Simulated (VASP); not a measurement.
# Si (I4/mmm) in VASP: a series of runs

The runs below take Si through single point, with PBE+D4.

Program: VASP 6.6.1. These are calculated values, not measurements. Logs are shortened: lines on timing, memory, paths and dates and some standing lists are left out, and cuts for length are marked.

## Step 1: The cell of the first run

Symmetry: I4/mmm, No. 139, tetragonal system. Conventional cell: a = 3.118 Å, b = 3.118 Å, c = 2.530 Å, α = 90.00°, β = 90.00°, γ = 90.00°. Si (site symmetry 4/mmm) has 14 Si at 2.53 to 3.12 Å within 3.3 Å.

## Step 2: Single point, PBE+D4

File INCAR:

```
  PREC = Accurate
  ENCUT = 500
  EDIFF = 1E-6
  ISMEAR = 0
  SIGMA = 0.05
  LREAL = False
  LASPH = True
  NELM = 120
  ALGO = Normal
  ISIF = 2
  LWAVE = False
  LCHARG = False
  GGA = PE
  IVDW = 13
  NBANDS = 8
  GGA_COMPAT = False
```

File KPOINTS:

```
Automatic mesh
0
Gamma
  11 11 11
```

File POSCAR:

```
Si
1.0
   -1.5590321931      1.5590321931      1.2652223275
    1.5590321931     -1.5590321931      1.2652223275
    1.5590321931      1.5590321931     -1.2652223275
Si
1
Direct
    0.0000000000      0.0000000000      0.0000000000
```

Potentials or basis: VASP PAW PBE potentials, release 64 (Si).

The run is started by

```console
cat potpaw_PBE.64/Si/POTCAR > POTCAR
mpirun -np 1 vasp_std > vasp.out
```

OUTCAR:

```text
PREC = Accurate
   ENCUT = 500
   EDIFF = 1E-6
   ISMEAR = 0
   LREAL = False
   LASPH = True
   NELM = 120
   ISIF = 2
   GGA = PE
   IVDW = 13

 ion  position               nearest neighbor table
   1  0.000  0.000  0.000-

  LATTYP: Found a body centered tetragonal cell.
 ALAT       =     3.1180643862
 C/A-ratio  =     0.8115434262

  Lattice vectors:

 A1 = (  -1.5590321931,   1.5590321931,   1.2652223275)
 A2 = (   1.5590321931,  -1.5590321931,   1.2652223275)
 A3 = (   1.5590321931,   1.5590321931,  -1.2652223275)

Analysis of symmetry for initial positions (statically):
=====================================================================
 Subroutine PRICEL returns:
 Original cell was already a primitive cell.

 Routine SETGRP: Setting up the symmetry group for a
 body centered tetragonal supercell.

 Subroutine GETGRP returns: Found 16 space group operations
 (whereof 16 operations were pure point group operations)
 out of a pool of 16 trial point group operations.

The static configuration has the point symmetry D_4h.

Analysis of symmetry for dynamics (positions and initial velocities):
=====================================================================
 Subroutine PRICEL returns:
 Original cell was already a primitive cell.

 Routine SETGRP: Setting up the symmetry group for a
 body centered tetragonal supercell.

 Subroutine GETGRP returns: Found 16 space group operations
 (whereof 16 operations were pure point group operations)
 out of a pool of 16 trial point group operations.

The dynamic configuration has the point symmetry D_4h.

 Subroutine INISYM returns: Found 16 space group operations
 (whereof 16 operations are pure point group operations),
 and found     1 'primitive' translations

----------------------------------------------------------------------------------------

                                     Primitive cell

  volume of cell :      12.3009

  direct lattice vectors                    reciprocal lattice vectors
    -1.559032193  1.559032193  1.265222328     0.000000000  0.320711787  0.395187462
     1.559032193 -1.559032193  1.265222328     0.320711787  0.000000000  0.395187462
     1.559032193  1.559032193 -1.265222328     0.320711787  0.320711787  0.000000000

  length of vectors
     2.542036643  2.542036643  2.542036643     0.508949094  0.508949094  0.453554958

  position of ions in fractional coordinates (direct lattice)
     0.000000000  0.000000000  0.000000000

  ion indices of the primitive-cell ions
   primitive index   ion index
                 1           1

----------------------------------------------------------------------------------------

 KPOINTS: Automatic mesh

Automatic generation of k-mesh.
 Grid dimensions read from file:
 generate k-points for:   11   11   11

 Generating k-lattice:

  Cartesian coordinates                     Fractional coordinates (reciprocal lattice)
     0.000000000  0.029155617  0.035926133     0.090909091 -0.000000000  0.000000000
     0.029155617  0.000000000  0.035926133    -0.000000000  0.090909091  0.000000000
     0.029155617  0.029155617  0.000000000     0.000000000  0.000000000  0.090909091

  Length of vectors
     0.046268099  0.046268099  0.041232269

  Shift w.r.t. Gamma in fractional coordinates (k-lattice)
     0.000000000  0.000000000  0.000000000

 Subroutine IBZKPT returns following result:
 ===========================================

 Found    126 irreducible k-points:

 Following reciprocal coordinates:
            Coordinates               Weight
  0.000000  0.000000  0.000000      1.000000
  0.090909  0.000000  0.000000      8.000000
  0.181818  0.000000  0.000000      8.000000
  0.272727  0.000000  0.000000      8.000000
  0.363636 -0.000000  0.000000      8.000000
  0.454545 -0.000000  0.000000      8.000000
[... 16 lines left out ...]
 -0.272727  0.181818  0.000000     16.000000
 -0.181818  0.181818  0.000000      4.000000
 [... further k-points ...]
   k-points           NKPTS =    126   k-points in BZ     NKDIM =    126   number of bands    NBANDS=      8
   number of dos      NEDOS =    301   number of ions     NIONS =      1
   total plane-waves  NPLWV =   8000
   dimension x,y,z NGX =    20 NGY =   20 NGZ =   20
   dimension x,y,z NGXF=    40 NGYF=   40 NGZF=   40
   ions per type =               1
   NGX,Y,Z   is equivalent  to a cutoff of  13.08, 13.08, 13.08 a.u.
   NGXF,Y,Z  is equivalent  to a cutoff of  26.16, 26.16, 26.16 a.u.
 SYSTEM =  unknown system
   PREC   = accura    normal or accurate (medium, high low for compatibility)
   ISTART =      0    job   : 0-new  1-cont  2-samecut
   ICHARG =      2    charge: 1-file 2-atom 10-const
   ISPIN  =      1    spin polarized calculation?
   LNONCOLLINEAR =      F non collinear calculations
   LSORBIT =      F    spin-orbit coupling
   LASPH  =      T    aspherical Exc in radial PAW
   ENCUT  =  500.0 eV  36.75 Ry    6.06 a.u.   4.63  4.63  4.63*2*pi/ulx,y,z
   NELM   =    120;   NELMIN=  2; NELMDL= -5     # of ELM steps
   EDIFF  = 0.1E-05   stopping-criterion for ELM
   LREAL  =      F    real-space projection
   EDIFFG = 0.1E-04   stopping-criterion for IOM
   NSW    =      0    number of steps for IOM
   IBRION =     -1    ionic relax: 0-MD 1-quasi-New 2-CG
   NFREE  =      0    steps in history (QN), initial steepest desc. (CG)
   ISIF   =      2    stress and relaxation
   ISYM   =      2    0-nonsym 1-usesym 2-fastsym
   POTIM  = 0.5000    time-step for ionic-motion
   TEBEG  =    0.0;   TEEND  =   0.0 temperature during run
   PSTRESS=    0.0 pullay stress
   NELECT =       4.0000    total number of electrons
   NUPDOWN=      -1.0000    fix difference up-down
   EMIN   =  10.00;   EMAX   =-10.00  energy-range for DOS
   EFERMI =   0.00;   METHOD = LEGACY
   ISMEAR =     0;   SIGMA  =   0.05  broadening in eV -4-tet -1-fermi 0-gaus
   EFERMI_NEDOS =   21; number of points for ismear=-14 and -15
   IALGO  =     38    algorithm
   IMIX   =      4    mixing-type and parameters
     AMIX     =   0.40;   BMIX     =  1.00
     AMIX_MAG =   1.60;   BMIX_MAG =  1.00
  volume/ion in A,a.u.               =      12.30        83.01
  Fermi-wavevector in a.u.,A,eV,Ry     =   1.125769  2.127394 17.243413  1.267355
  Thomas-Fermi vector in A             =   2.262447
   LORBIT       =      0    0 simple, 1 ext, 2 COOP (PROOUT), +10 PAW based schemes
   GGA     = PE    functional components
   LHFCALC =     F    Hartree Fock is set to
   AEXX    =    0.0000 exact exchange contribution
   IVDW    =    13    specifies the selected vdW correction
   LEPSILON=     F    determine dielectric tensor
   LRPA    =     F    only Hartree local field effects (RPA)
 non-spin polarized calculation
 Gauss-broadening in eV      SIGMA  =   0.05
  energy-cutoff  :      500.00
  volume of cell :       12.30
 maximum number of plane-waves:       333
   NGX =  9   NGY =  9   NGZ =  9

 number of electron       4.0000000 magnetization

 Free energy of the ion-electron system (eV)
  ---------------------------------------------------
  ext. energy  EPLUGINS =         0.00000000
  ---------------------------------------------------
  free energy    TOTEN  =        -4.80738064 eV

  energy without entropy =       -4.80633812  energy(sigma->0) =       -4.80685938

 E-fermi :  12.4270     XC(G=0): -11.8527

 val. band max:       12.4257736862   @ k =   0.3636   0.1818   0.0000
 cond. band min:      12.4318274179   @ k =   0.3636   0.2727   0.1818
 fundamental gap:      0.0060537318
 Fermi energy:        12.4270281090

 k-point     1 :       0.0000    0.0000    0.0000
  band No.  band energies     occupation
      1      -3.6043      2.00000
      2      22.2587      0.00000
      3      23.9664      0.00000
      4      23.9664      0.00000
      5      26.0454      0.00000
      6      28.5104      0.00000
      7      28.5104      0.00000
      8      28.5565      0.00000

 k-point     2 :       0.0909    0.0000    0.0000
  band No.  band energies     occupation
      1      -3.2932      2.00000
      2      20.8697      0.00000
      3      22.9747      0.00000
      4      24.4667      0.00000
      5      25.3652      0.00000
      6      27.3947      0.00000
      7      27.7467      0.00000
      8      29.3303      0.00000

 k-point     3 :       0.1818    0.0000    0.0000
  band No.  band energies     occupation
      1      -2.3630      2.00000
      2      19.3631      0.00000
      3      19.9708      0.00000
      4      21.6649      0.00000
      5      23.8327      0.00000
      6      26.7448      0.00000
      7      29.4931      0.00000
      8      30.9413      0.00000

 k-point     4 :       0.2727    0.0000    0.0000
  band No.  band energies     occupation
      1      -0.8233      2.00000
      2      15.3862      0.00000
      3      18.3501      0.00000
      4      20.6407      0.00000
      5      21.6587      0.00000
      6      25.0172      0.00000
      7      31.0886      0.00000
      8      33.0901      0.00000

 k-point     5 :       0.3636   -0.0000    0.0000
  band No.  band energies     occupation
      1       1.3090      2.00000
      2      11.1355      2.00000
      3      17.8654      0.00000
      4      19.9456      0.00000
      5      20.0293      0.00000
      6      23.6070      0.00000
      7      31.6553      0.00000
      8      37.0741      0.00000

 k-point     6 :       0.4545   -0.0000    0.0000
  band No.  band energies     occupation
      1       3.9877      2.00000
      2       7.3816      2.00000
      3      17.8617      0.00000
      4      18.8396      0.00000
      5      19.7715      0.00000
      6      22.8177      0.00000
      7      32.4453      0.00000
      8      35.9267      0.00000

 k-point     7 :       0.0909    0.0909    0.0000
  band No.  band energies     occupation
      1      -2.6084      2.00000
      2      19.9510      0.00000
      3      21.5786      0.00000
      4      22.2318      0.00000
      5      24.7638      0.00000
      6      25.4638      0.00000
      7      28.0889      0.00000
      8      29.5253      0.00000
[... 133 lines left out ...]
 k-point    20 :       0.4545    0.1818    0.0000
  band No.  band energies     occupation
      1       4.1505      2.00000
      2       8.8212      2.00000
      3      11.9227      2.00000
      4      18.6433      0.00000
      5      22.5101      0.00000
      6      27.9278      0.00000
      7      31.0781      0.00000
      8      37.0864      0.00000

 k-point    21 :      -0.4545    0.1818   -0.0000
  band No.  band energies     occupation
      1       1.5892      2.00000
      2      11.6992      2.00000
      3      12.9415      0.00000
      4      19.8222      0.00000
      5      22.6806      0.00000
      6      29.3332      0.00000
      7      32.6665      0.00000
      8      33.7963      0.00000

 k-point    22 :      -0.3636    0.1818    0.0000
  band No.  band energies     occupation
      1      -0.4132      2.00000
      2      12.4548      0.43185
      3      17.1137      0.00000
      4      21.3746      0.00000
      5      23.5127      0.00000
      6      30.3514      0.00000
      7      30.8531      0.00000
      8      33.5902      0.00000

 k-point    23 :      -0.2727    0.1818    0.0000
  band No.  band energies     occupation
      1      -1.8214      2.00000
      2      13.6415      0.00000
      3      21.6152      0.00000
      4      23.1457      0.00000
      5      25.0500      0.00000
      6      27.5858      0.00000
      7      30.2101      0.00000
      8      32.1448      0.00000

 k-point    24 :      -0.1818    0.1818    0.0000
  band No.  band energies     occupation
      1      -2.6201      2.00000
      2      15.3505      0.00000
      3      24.5805      0.00000
      4      25.0363      0.00000
      5      25.0953      0.00000
      6      26.7716      0.00000
      7      28.7380      0.00000
      8      30.4011      0.00000

 [... further k-points ...]

------------------------ aborting loop because EDIFF is reached ----------------------------------------

  DFT-D4 for vdW energy calculation

  Edisp (eV):   -0.51394

  FORCE on cell =-STRESS in cart. coord.  units (eV):
  Direction    XX          YY          ZZ          XY          YZ          ZX
  --------------------------------------------------------------------------------------
  -------------------------------------------------------------------------------------
  Total       1.14799     1.14799     1.23153     0.00000    -0.00000     0.00000
  in kB     149.52483   149.52483   160.40536     0.00000    -0.00000     0.00000
  external pressure =      153.15 kB  Pullay stress =        0.00 kB

 VOLUME and BASIS-vectors are now :
 -----------------------------------------------------------------------------
  energy-cutoff  :      500.00
  volume of cell :       12.30
      direct lattice vectors                 reciprocal lattice vectors
    -1.559032193  1.559032193  1.265222328     0.000000000  0.320711787  0.395187462
     1.559032193 -1.559032193  1.265222328     0.320711787  0.000000000  0.395187462
     1.559032193  1.559032193 -1.265222328     0.320711787  0.320711787  0.000000000

 POSITION                                       TOTAL-FORCE (eV/Angst)
 -----------------------------------------------------------------------------------
      0.00000      0.00000      0.00000         0.000000      0.000000      0.000000
 -----------------------------------------------------------------------------------
    total drift:                                0.000000     -0.000000     -0.000000

  FREE ENERGIE OF THE ION-ELECTRON SYSTEM (eV)
  ---------------------------------------------------
  free  energy   TOTEN  =        -5.3213177230 eV

  energy  without entropy=       -5.3202752011  energy(sigma->0) =       -5.32079646
```

Run time: 17 s. Hardware: 1 thread of AMD EPYC 7R13, shared host; peak memory 0.09 GiB.

Results:

```yaml
Free_energy: -5.3213 eV
Pressure: 15.3 GPa
Band_gap_on_the_k_mesh: zero (band 2 reaches 22.86 eV, above the bottom of band 3 at 9.03 eV)
Dispersion_energy_per_atom: -0.514 eV
```

Caveat: pairwise dispersion overbinds metals, which lowers pressure and volume.

## Step 3: Single point, PBE+D4

This run uses another cell than the first one, of 13.42 Å³/atom, 1.091 times its volume.

File INCAR:

```
SYSTEM = Si
ALGO = Normal ; EDIFF = 1E-6
ENCUT = 500 ; GGA = PE
GGA_COMPAT = .FALSE. ; ISIF = 2
ISMEAR = 0 ; IVDW = 13
LASPH = .TRUE. ; LCHARG = .TRUE.
LELF = .TRUE. ; LREAL = .FALSE.
LVHAR = .TRUE. ; LWAVE = .FALSE.
NBANDS = 8 ; NELM = 120
PREC = Accurate ; SIGMA = 0.05
```

File KPOINTS:

```
k-points
0
G
  11 11 11
  0 0 0
```

File POSCAR:

```
Si
1.0
   -1.6049121695      1.6049121695      1.3024559207
    1.6049121695     -1.6049121695      1.3024559207
    1.6049121695      1.6049121695     -1.3024559207
Si
1
Direct
    0.0000000000      0.0000000000      0.0000000000
```

Potentials or basis: VASP PAW PBE potentials, release 64 (Si).

The run is started by

```console
cat potpaw_PBE.64/Si/POTCAR > POTCAR
mpirun -np 1 vasp_std > vasp.out
```

Wall time 16 s (1 thread of AMD EPYC 7R13, shared host); peak memory 0.09 GiB.

Results (log left out):

| Item | Value |
| --- | --- |
| Free energy | -5.3822 eV |
| Pressure | 2.9 GPa |
| Band gap on the k mesh | zero (band 2 reaches 20.81 eV, above the bottom of band 3 at 7.99 eV) |
| Dispersion energy per atom | -0.474 eV |

Levels at points of the mesh, in eV from the Fermi level:
```tsv
k point	band 1	band 2	band 3	band 4	band 5
(0.00, 0.00, 0.00)	-15.18	9.62	10.56	10.56	13.16
```

Caveat: pairwise dispersion overbinds metals, which lowers pressure and volume.

(Part 1 of 2 ends here.)
